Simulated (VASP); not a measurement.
# Ba3CdSi2O8 (P-3m1) in VASP: settings compared

The runs below take Ba3CdSi2O8 through electric field gradients, with r2SCAN, PBEsol.

Program: VASP 6.6.1. These are calculated values, not measurements. Logs are shortened: lines on timing, memory, paths and dates and some standing lists are left out, and cuts for length are marked.

## Step 1: The cell of the first run

The structure is trigonal, space group P-3m1 (No. 164). The conventional cell has a = 5.813 Å, b = 5.813 Å, c = 7.466 Å, α = 90.00°, β = 90.00°, γ = 120.00°. Within 3.6 Å of Ba (site symmetry 3m) lie 10 O at 2.49 to 3.15 Å and 4 Si at 3.36 to 3.44 Å and 3 Cd at 3.60 Å. Ba (site symmetry -3m) has 12 O at 2.91 to 3.36 Å and 2 Cd at 3.73 Å and 6 Si at 3.75 Å within 3.8 Å. Within 3.1 Å of Cd (site symmetry -3m) lie 6 O at 2.32 Å. Si (site symmetry 3m) has 4 O at 1.62 to 1.67 Å within 2.2 Å. Within 2.2 Å of O (site symmetry 3m) lie 1 Si at 1.62 Å. Within 2.2 Å of O (site symmetry m) lie 1 Si at 1.67 Å.

## Step 2: Electric field gradients, r2SCAN

The input, POSCAR:

```
Ba3CdSi2O8
1.0
    5.8129555089      0.0000000000      0.0000000000
   -2.9064777544      5.0341671418      0.0000000000
    0.0000000000      0.0000000000      7.4655790000
Ba Cd Si O
3 1 2 8
Direct
    0.3333333333      0.6666666667      0.6729200000
    0.6666666667      0.3333333333      0.3270800000
    0.0000000000      0.0000000000      0.0000000000
    0.0000000000      0.0000000000      0.5000000000
    0.3333333333      0.6666666667      0.2235120000
    0.6666666667      0.3333333333      0.7764880000
    0.3333333333      0.6666666667      0.0070890000
    0.6666666667      0.3333333333      0.9929110000
    0.1796080000      0.8203920000      0.3057230000
    0.8203920000      0.1796080000      0.6942770000
    0.1796080000      0.3592160000      0.3057230000
    0.8203920000      0.6407840000      0.6942770000
    0.6407840000      0.8203920000      0.3057230000
    0.3592160000      0.1796080000      0.6942770000
```

The input, INCAR.step1:

```
SYSTEM = Ba3CdSi2O8
PREC     = Accurate       ! precision mode
ENCUT    = 520            ! plane-wave cutoff, eV
ISMEAR   = -1             ! smearing method
SIGMA    = 0.02           ! smearing width, eV
LREAL    = .False.        ! projectors in reciprocal space
LASPH    = .True.         ! aspherical terms in the spheres
NELM     = 100            ! most SCF steps
NBANDS   = 62             ! bands
GGA      = PE             ! functional
ALGO     = Normal         ! electronic algorithm
EDIFF    = 1E-4           ! SCF threshold, eV
LWAVE    = .True.         ! write WAVECAR
LCHARG   = .False.        ! write CHGCAR
```

The input, INCAR.step2:

```
SYSTEM = Ba3CdSi2O8
PREC     = Accurate       ! precision mode
ENCUT    = 520            ! plane-wave cutoff, eV
EDIFF    = 1E-8           ! SCF threshold, eV
ISMEAR   = -1             ! smearing method
SIGMA    = 0.02           ! smearing width, eV
LREAL    = .False.        ! projectors in reciprocal space
LASPH    = .True.         ! aspherical terms in the spheres
NELM     = 100            ! most SCF steps
ALGO     = Normal         ! electronic algorithm
ISIF     = 2              ! what is computed and relaxed
LWAVE    = .False.        ! write WAVECAR
LCHARG   = .False.        ! write CHGCAR
METAGGA  = R2SCAN         ! meta-GGA
LMIXTAU  = .True.       
LEFG     = .True.       
NBANDS   = 62             ! bands
ISTART   = 1
```

The input, KPOINTS:

```
regular mesh
0
Gamma
  5 5 3
  0 0 0
```

Potentials or basis: VASP PAW PBE potentials, release 64 (Ba_sv, Cd, Si, O).

Run with:

```bash
> cat potpaw_PBE.64/Ba_sv/POTCAR potpaw_PBE.64/Cd/POTCAR potpaw_PBE.64/Si/POTCAR potpaw_PBE.64/O/POTCAR > POTCAR
> cp INCAR.step1 INCAR
> mpirun -np 1 vasp_std > vasp.out
> cp INCAR.step2 INCAR
> mpirun -np 1 vasp_std > vasp.out
```

OUTCAR:

```text
SYSTEM = Ba3CdSi2O8
   PREC = Accurate
   ENCUT = 520
   EDIFF = 1E-8
   ISMEAR = -1
   LREAL = .False.
   LASPH = .True.
   NELM = 100
   ISIF = 2
   METAGGA = R2SCAN
   ISTART = 1

 ion  position               nearest neighbor table
   1  0.333  0.667  0.673-   7 2.49  14 2.91  12 2.91  10 2.91  10 2.91  14 2.91  12 2.91   9 3.15
                            11 3.15  13 3.15   5 3.36   6 3.44   6 3.44   6 3.44   4 3.60   4 3.60
   2  0.667  0.333  0.327-   8 2.49  13 2.91  11 2.91   9 2.91   9 2.91  13 2.91  11 2.91  10 3.15
                            12 3.15  14 3.15   6 3.36   5 3.44   5 3.44   5 3.44   4 3.60   4 3.60
   3  0.000  0.000  0.000-   9 2.91  10 2.91  11 2.91  12 2.91  13 2.91  14 2.91   7 3.36   8 3.36
                             7 3.36   8 3.36   8 3.36   7 3.36   4 3.73   4 3.73   6 3.75   5 3.75
   4  0.000  0.000  0.500-   9 2.32  10 2.32  11 2.32  12 2.32  13 2.32  14 2.32   1 3.60   2 3.60
                             1 3.60   2 3.60   2 3.60   1 3.60   3 3.73   3 3.73
   5  0.333  0.667  0.224-   7 1.62   9 1.67  11 1.67  13 1.67   1 3.36   2 3.44   2 3.44   2 3.44
                             3 3.75   3 3.75   3 3.75
   6  0.667  0.333  0.776-   8 1.62  10 1.67  12 1.67  14 1.67   2 3.36   1 3.44   1 3.44   1 3.44
                             3 3.75   3 3.75   3 3.75
   7  0.333  0.667  0.007-   5 1.62   1 2.49   3 3.36   3 3.36   3 3.36
   8  0.667  0.333  0.993-   6 1.62   2 2.49   3 3.36   3 3.36   3 3.36
   9  0.180  0.820  0.306-   5 1.67   4 2.32   3 2.91   2 2.91   2 2.91   1 3.15
  10  0.820  0.180  0.694-   6 1.67   4 2.32   3 2.91   1 2.91   1 2.91   2 3.15
  11  0.180  0.359  0.306-   5 1.67   4 2.32   3 2.91   2 2.91   2 2.91   1 3.15
  12  0.820  0.641  0.694-   6 1.67   4 2.32   3 2.91   1 2.91   1 2.91   2 3.15
  13  0.641  0.820  0.306-   5 1.67   4 2.32   3 2.91   2 2.91   2 2.91   1 3.15
  14  0.359  0.180  0.694-   6 1.67   4 2.32   3 2.91   1 2.91   1 2.91   2 3.15

  LATTYP: Found a hexagonal cell.
 ALAT       =     5.8129555089
 C/A-ratio  =     1.2843000413

  Lattice vectors:

 A1 = (   5.8129555089,   0.0000000000,   0.0000000000)
 A2 = (  -2.9064777544,   5.0341671418,   0.0000000000)
 A3 = (   0.0000000000,   0.0000000000,   7.4655790000)

Analysis of symmetry for initial positions (statically):
=====================================================================
 Subroutine PRICEL returns:
 Original cell was already a primitive cell.

 Routine SETGRP: Setting up the symmetry group for a
 hexagonal supercell.

 Subroutine GETGRP returns: Found 12 space group operations
 (whereof 12 operations were pure point group operations)
 out of a pool of 24 trial point group operations.

The static configuration has the point symmetry D_3d.

[... 970 lines left out ...]
      0.00000      0.00000      0.00000         0.000000      0.000000     -0.000000
      0.00000      0.00000      3.73279        -0.000000      0.000000     -0.000000
     -0.00000      3.35611      1.66865         0.000000      0.000000     -0.011671
      2.90648      1.67806      5.79693         0.000000      0.000000      0.011671
     -0.00000      3.35611      0.05292         0.000000      0.000000      0.480499
      2.90648      1.67806      7.41266         0.000000      0.000000     -0.480499
     -1.34040      4.12999      2.28240         0.273808     -0.158083     -0.074756
      4.24688      0.90418      5.18318        -0.273808      0.158083      0.074756
      0.00000      1.80835      2.28240         0.000000      0.316166     -0.074756
      2.90648      3.22581      5.18318        -0.000000     -0.316166      0.074756
      1.34040      4.12999      2.28240        -0.273808     -0.158083     -0.074756
      1.56608      0.90418      5.18318         0.273808      0.158083      0.074756
 -----------------------------------------------------------------------------------
    total drift:                                0.000000      0.000000      0.000000

  FREE ENERGIE OF THE ION-ELECTRON SYSTEM (eV)
  ---------------------------------------------------
  free  energy   TOTEN  =      -205.9547587685 eV

  energy  without entropy=     -205.9547587685  energy(sigma->0) =     -205.95475877

 Electric field gradients (V/A^2)
---------------------------------------------------------------------
 ion       V_xx      V_yy      V_zz      V_xy      V_xz      V_yz
---------------------------------------------------------------------
   1      16.491    16.491   -32.982    -0.000     0.000    -0.000
   2      16.491    16.491   -32.982    -0.000     0.000    -0.000
   3      56.045    56.045  -112.090     0.000    -0.000     0.000
   4       8.283     8.285   -16.569     0.002    -0.000     0.000
   5      12.725    12.726   -25.451     0.000     0.000    -0.000
   6      12.725    12.726   -25.451     0.000     0.000    -0.000
   7     -16.615   -16.613    33.228     0.001     0.000    -0.000
   8     -16.615   -16.613    33.228     0.001     0.000    -0.000
   9      17.927   -14.312    -3.615   -27.919   -33.455    19.315
  10      17.927   -14.312    -3.615   -27.919   -33.455    19.315
  11     -30.434    34.049    -3.614     0.001     0.000   -38.630
  12     -30.434    34.049    -3.614     0.001     0.000   -38.630
  13      17.927   -14.312    -3.614    27.923    33.455    19.315
  14      17.927   -14.312    -3.614    27.923    33.455    19.315
---------------------------------------------------------------------

 Electric field gradients after diagonalization (V/A^2)
 (convention: |V_zz| > |V_xx| > |V_yy|)
----------------------------------------------------------------------
 ion       V_xx      V_yy      V_zz     asymmetry (V_yy - V_xx)/ V_zz
----------------------------------------------------------------------
   1      16.491    16.491   -32.982       0.000
   2      16.491    16.491   -32.982       0.000
   3      56.045    56.045  -112.090       0.000
   4       8.287     8.282   -16.569       0.000
   5      12.726    12.725   -25.451       0.000
   6      12.726    12.725   -25.451       0.000
   7     -16.616   -16.613    33.228       0.000
   8     -16.616   -16.613    33.228       0.000
   9     -30.431   -27.760    58.191       0.046
  10     -30.431   -27.760    58.191       0.046
  11     -30.434   -27.759    58.193       0.046
  12     -30.434   -27.759    58.193       0.046
  13     -30.434   -27.759    58.193       0.046
  14     -30.434   -27.759    58.193       0.046
----------------------------------------------------------------------

           NMR quadrupolar parameters

 Cq : quadrupolar parameter    Cq=e*Q*V_zz/h
 eta: asymmetry parameters     (V_yy - V_xx)/ V_zz
 Q  : nuclear electric quadrupole moment in mb (millibarn)
----------------------------------------------------------------------
 ion       Cq(MHz)       eta       Q (mb)
----------------------------------------------------------------------
   1      -0.080       0.000       1.000
   2      -0.080       0.000       1.000
   3      -0.271       0.000       1.000
   4      -0.040       0.000       1.000
   5      -0.062       0.000       1.000
   6      -0.062       0.000       1.000
   7       0.080       0.000       1.000
   8       0.080       0.000       1.000
   9       0.141       0.046       1.000
  10       0.141       0.046       1.000
  11       0.141       0.046       1.000
  12       0.141       0.046       1.000
  13       0.141       0.046       1.000
  14       0.141       0.046       1.000
----------------------------------------------------------------------
```

OSZICAR.step1:

```text
N       E                     dE             d eps       ncg     rms          rms(c)
DAV:   1     0.693945203146E+03    0.69395E+03   -0.50494E+04  1488   0.149E+03
DAV:   2    -0.563246433411E+02   -0.75027E+03   -0.72357E+03  1954   0.334E+02
DAV:   3    -0.107122877180E+03   -0.50798E+02   -0.50492E+02  1776   0.929E+01
DAV:   4    -0.108301416106E+03   -0.11785E+01   -0.11756E+01  2064   0.129E+01
DAV:   5    -0.108331397285E+03   -0.29981E-01   -0.29972E-01  1924   0.199E+00    0.260E+01
DAV:   6    -0.942948458856E+02    0.14037E+02   -0.65743E+01  1962   0.450E+01    0.140E+01
DAV:   7    -0.944587342990E+02   -0.16389E+00   -0.50031E+00  1824   0.926E+00    0.803E+00
DAV:   8    -0.943993512329E+02    0.59383E-01   -0.10386E+00  1722   0.473E+00    0.232E+00
DAV:   9    -0.943791005737E+02    0.20251E-01   -0.30826E-01  1816   0.239E+00    0.354E-01
DAV:  10    -0.943794594891E+02   -0.35892E-03   -0.24460E-02  1762   0.900E-01    0.418E-01
DAV:  11    -0.943796749009E+02   -0.21541E-03   -0.17452E-03  1920   0.194E-01    0.175E-01
DAV:  12    -0.943806134929E+02   -0.93859E-03   -0.12331E-03  1634   0.178E-01    0.382E-02
DAV:  13    -0.943806723063E+02   -0.58813E-04   -0.10966E-04  1192   0.567E-02
   1 F= -.94380672E+02 E0= -.94380672E+02  d E =-.108979E-10
```

It took 11 min on 1 thread of AMD EPYC 9R45 (Zen 5), shared host; peak memory 0.44 GiB.

Results:

* Free energy: -205.9548 eV
* Pressure: -2.8 GPa
* Largest force: 0.480 eV/Å
* Band gap on the k mesh: 4.23 eV (least direct gap 4.35 eV)
* Largest electric field gradient by atom: Ba -33.0, -112.1 (each value once); Cd -16.6; Si -25.5; O +33.2, +58.2 (each value once) V/Å²

Forces in eV/Å, atoms in the order of the input:
```
Ba   0.000  0.000 -0.149
Ba   0.000  0.000  0.149
Ba   0.000  0.000  0.000
Cd   0.000  0.000  0.000
Si   0.000  0.000 -0.012
Si   0.000  0.000  0.012
O    0.000  0.000  0.480
O    0.000  0.000 -0.480
O    0.274 -0.158 -0.075
O   -0.274  0.158  0.075
O    0.000  0.316 -0.075
O    0.000 -0.316  0.075
O   -0.274 -0.158 -0.075
O    0.274  0.158  0.075
```

Stress tensor (GPa, compression positive):
```
-2.96  0.00  0.00
 0.00 -2.96  0.00
 0.00  0.00 -2.61
```

Levels at points of the mesh, in eV from the valence-band top:
| k point | band 47 | band 48 | band 49 | band 50 | band 51 | band 52 |
| --- | --- | --- | --- | --- | --- | --- |
| (0.00, 0.00, 0.00) | -0.32 | -0.12 | -0.12 | 4.23 | 5.45 | 5.45 |

Electric field gradients, principal values (V/Å²):
```tsv
atom	least	middle	greatest (by size)
1 Ba	16.491	16.491	-32.982
2 Ba	16.491	16.491	-32.982
3 Ba	56.045	56.045	-112.090
4 Cd	8.282	8.287	-16.569
5 Si	12.725	12.726	-25.451
6 Si	12.725	12.726	-25.451
7 O	-16.613	-16.616	33.228
8 O	-16.613	-16.616	33.228
9 O	-27.760	-30.431	58.191
10 O	-27.760	-30.431	58.191
11 O	-27.759	-30.434	58.193
12 O	-27.759	-30.434	58.193
13 O	-27.759	-30.434	58.193
14 O	-27.759	-30.434	58.193
```

Caveat: without QUAD_EFG the Cq values of the log hold for a quadrupole moment of 1 mb, not for the nuclei; the PAW data sets were made with another functional, which shifts forces and pressure a little; spin-orbit coupling is left out, which moves the levels of the heavy elements. A k mesh can miss the band edges.

## Step 3: Electric field gradients, PBEsol

The input, INCAR:

```
  ALGO = Normal
  EDIFF = 1E-8
  ENCUT = 520
  GGA = PS
  ISIF = 2
  ISMEAR = -1
  LASPH = T
  LCHARG = F
  LEFG = T
  LREAL = F
  LWAVE = F
  NBANDS = 62
  NELM = 100
  PREC = Accurate
  SIGMA = 0.02
```

The input, KPOINTS:

```
k-points
0
Gamma
  5 5 3
```

POSCAR is that of step 2.

Potentials or basis: VASP PAW PBE potentials, release 64 (Ba_sv, Cd, Si, O).

Run with:

```bash
> cat potpaw_PBE.64/Ba_sv/POTCAR potpaw_PBE.64/Cd/POTCAR potpaw_PBE.64/Si/POTCAR potpaw_PBE.64/O/POTCAR > POTCAR
> mpirun -np 1 vasp_std > vasp.out
```

OUTCAR:

```text
EDIFF = 1E-8
   ENCUT = 520
   GGA = PS
   ISIF = 2
   ISMEAR = -1
   LASPH = T
   LREAL = F
   NELM = 100
   PREC = Accurate

 ion  position               nearest neighbor table
   1  0.333  0.667  0.673-   7 2.49  14 2.91  12 2.91  10 2.91  10 2.91  14 2.91  12 2.91   9 3.15
                            11 3.15  13 3.15   5 3.36   6 3.44   6 3.44   6 3.44   4 3.60   4 3.60
   2  0.667  0.333  0.327-   8 2.49  13 2.91  11 2.91   9 2.91   9 2.91  13 2.91  11 2.91  10 3.15
                            12 3.15  14 3.15   6 3.36   5 3.44   5 3.44   5 3.44   4 3.60   4 3.60
   3  0.000  0.000  0.000-   9 2.91  10 2.91  11 2.91  12 2.91  13 2.91  14 2.91   7 3.36   8 3.36
                             7 3.36   8 3.36   8 3.36   7 3.36   4 3.73   4 3.73   6 3.75   5 3.75
   4  0.000  0.000  0.500-   9 2.32  10 2.32  11 2.32  12 2.32  13 2.32  14 2.32   1 3.60   2 3.60
                             1 3.60   2 3.60   2 3.60   1 3.60   3 3.73   3 3.73
   5  0.333  0.667  0.224-   7 1.62   9 1.67  11 1.67  13 1.67   1 3.36   2 3.44   2 3.44   2 3.44
                             3 3.75   3 3.75   3 3.75
   6  0.667  0.333  0.776-   8 1.62  10 1.67  12 1.67  14 1.67   2 3.36   1 3.44   1 3.44   1 3.44
                             3 3.75   3 3.75   3 3.75
   7  0.333  0.667  0.007-   5 1.62   1 2.49   3 3.36   3 3.36   3 3.36
   8  0.667  0.333  0.993-   6 1.62   2 2.49   3 3.36   3 3.36   3 3.36
   9  0.180  0.820  0.306-   5 1.67   4 2.32   3 2.91   2 2.91   2 2.91   1 3.15
  10  0.820  0.180  0.694-   6 1.67   4 2.32   3 2.91   1 2.91   1 2.91   2 3.15
  11  0.180  0.359  0.306-   5 1.67   4 2.32   3 2.91   2 2.91   2 2.91   1 3.15
  12  0.820  0.641  0.694-   6 1.67   4 2.32   3 2.91   1 2.91   1 2.91   2 3.15
  13  0.641  0.820  0.306-   5 1.67   4 2.32   3 2.91   2 2.91   2 2.91   1 3.15
  14  0.359  0.180  0.694-   6 1.67   4 2.32   3 2.91   1 2.91   1 2.91   2 3.15
[... 1035 lines left out ...]

 Electric field gradients after diagonalization (V/A^2)
 (convention: |V_zz| > |V_xx| > |V_yy|)
----------------------------------------------------------------------
 ion       V_xx      V_yy      V_zz     asymmetry (V_yy - V_xx)/ V_zz
----------------------------------------------------------------------
   1      15.697    15.697   -31.394       0.000
   2      15.697    15.697   -31.394       0.000
   3      50.502    50.502  -101.004       0.000
   4       7.859     7.854   -15.713       0.000
   5      12.596    12.596   -25.193       0.000
   6      12.596    12.596   -25.193       0.000
   7     -16.746   -16.743    33.489       0.000
   8     -16.746   -16.743    33.489       0.000
   9     -29.868   -27.852    57.720       0.035
  10     -29.868   -27.852    57.720       0.035
  11     -29.871   -27.851    57.722       0.035
  12     -29.871   -27.851    57.722       0.035
  13     -29.871   -27.851    57.722       0.035
  14     -29.871   -27.851    57.722       0.035
----------------------------------------------------------------------

           NMR quadrupolar parameters

 Cq : quadrupolar parameter    Cq=e*Q*V_zz/h
 eta: asymmetry parameters     (V_yy - V_xx)/ V_zz
 Q  : nuclear electric quadrupole moment in mb (millibarn)
----------------------------------------------------------------------
 ion       Cq(MHz)       eta       Q (mb)
----------------------------------------------------------------------
   1      -0.076       0.000       1.000
   2      -0.076       0.000       1.000
   3      -0.244       0.000       1.000
   4      -0.038       0.000       1.000
   5      -0.061       0.000       1.000
   6      -0.061       0.000       1.000
   7       0.081       0.000       1.000
   8       0.081       0.000       1.000
   9       0.140       0.035       1.000
  10       0.140       0.035       1.000
  11       0.140       0.035       1.000
  12       0.140       0.035       1.000
  13       0.140       0.035       1.000
  14       0.140       0.035       1.000
----------------------------------------------------------------------
```

OSZICAR:

```text
N       E                     dE             d eps       ncg     rms          rms(c)
DAV:   1     0.684566382979E+03    0.68457E+03   -0.50344E+04  1488   0.149E+03
DAV:   2    -0.595670940739E+02   -0.74413E+03   -0.71694E+03  1948   0.333E+02
DAV:   3    -0.110325859758E+03   -0.50759E+02   -0.50442E+02  1776   0.925E+01
DAV:   4    -0.111516536902E+03   -0.11907E+01   -0.11875E+01  2072   0.129E+01
[... 11 lines left out ...]
DAV:  16    -0.989674441357E+02   -0.10889E-06   -0.15647E-06  1768   0.539E-03    0.189E-03
DAV:  17    -0.989674440519E+02    0.83815E-07   -0.25044E-07  1752   0.260E-03    0.744E-04
DAV:  18    -0.989674440157E+02    0.36179E-07   -0.44264E-08  1608   0.108E-03    0.409E-04
DAV:  19    -0.989674440057E+02    0.10054E-07   -0.11661E-08  1152   0.528E-04    0.179E-04
DAV:  20    -0.989674440086E+02   -0.29077E-08   -0.35952E-09   960   0.233E-04
   1 F= -.98967444E+02 E0= -.98967444E+02  d E =-.287331E-12
```

Run time: 2.6 min. Hardware: 1 thread of AMD EPYC 9R45 (Zen 5), shared host; peak memory 0.4 GiB.

What came out:

- Free energy: -98.9674 eV
- Pressure: -3.3 GPa
- Largest force: 0.070 eV/Å
- Band gap on the k mesh: 3.43 eV (least direct gap 3.56 eV)
- Largest electric field gradient by atom: Ba -31.4, -101.0 (each value once); Cd -15.7; Si -25.2; O +33.5, +57.7 (each value once) V/Å²

Forces on the atoms (eV/Å):
```
Ba   0.000  0.000 -0.070
Ba   0.000  0.000  0.070
Ba   0.000  0.000  0.000
Cd   0.000  0.000  0.000
Si   0.000  0.000  0.068
Si   0.000  0.000 -0.068
O    0.000  0.000 -0.021
O    0.000  0.000  0.021
O   -0.055  0.031  0.031
O    0.055 -0.031 -0.031
O    0.000 -0.063  0.031
O    0.000  0.063 -0.031
O    0.055  0.031  0.031
O   -0.055 -0.031 -0.031
```

Stress tensor (GPa, compression positive):
```
-3.41  0.00  0.00
 0.00 -3.41  0.00
 0.00  0.00 -3.18
```

Electric field gradients, principal values (V/Å²):
```
atom    least   middle  greatest (by size)
1 Ba   15.697   15.697             -31.394
2 Ba   15.697   15.697             -31.394
3 Ba   50.502   50.502            -101.004
4 Cd    7.854    7.859             -15.713
5 Si   12.596   12.596             -25.193
6 Si   12.596   12.596             -25.193
 7 O  -16.743  -16.746              33.489
 8 O  -16.743  -16.746              33.489
 9 O  -27.852  -29.868              57.720
10 O  -27.852  -29.868              57.720
11 O  -27.851  -29.871              57.722
12 O  -27.851  -29.871              57.722
13 O  -27.851  -29.871              57.722
14 O  -27.851  -29.871              57.722
```

Caveat: the cell stands under tension; without QUAD_EFG the Cq values of the log hold for a quadrupole moment of 1 mb, not for the nuclei; the PAW data sets were made with another functional, which shifts forces and pressure a little; spin-orbit coupling is left out, which moves the levels of the heavy elements.
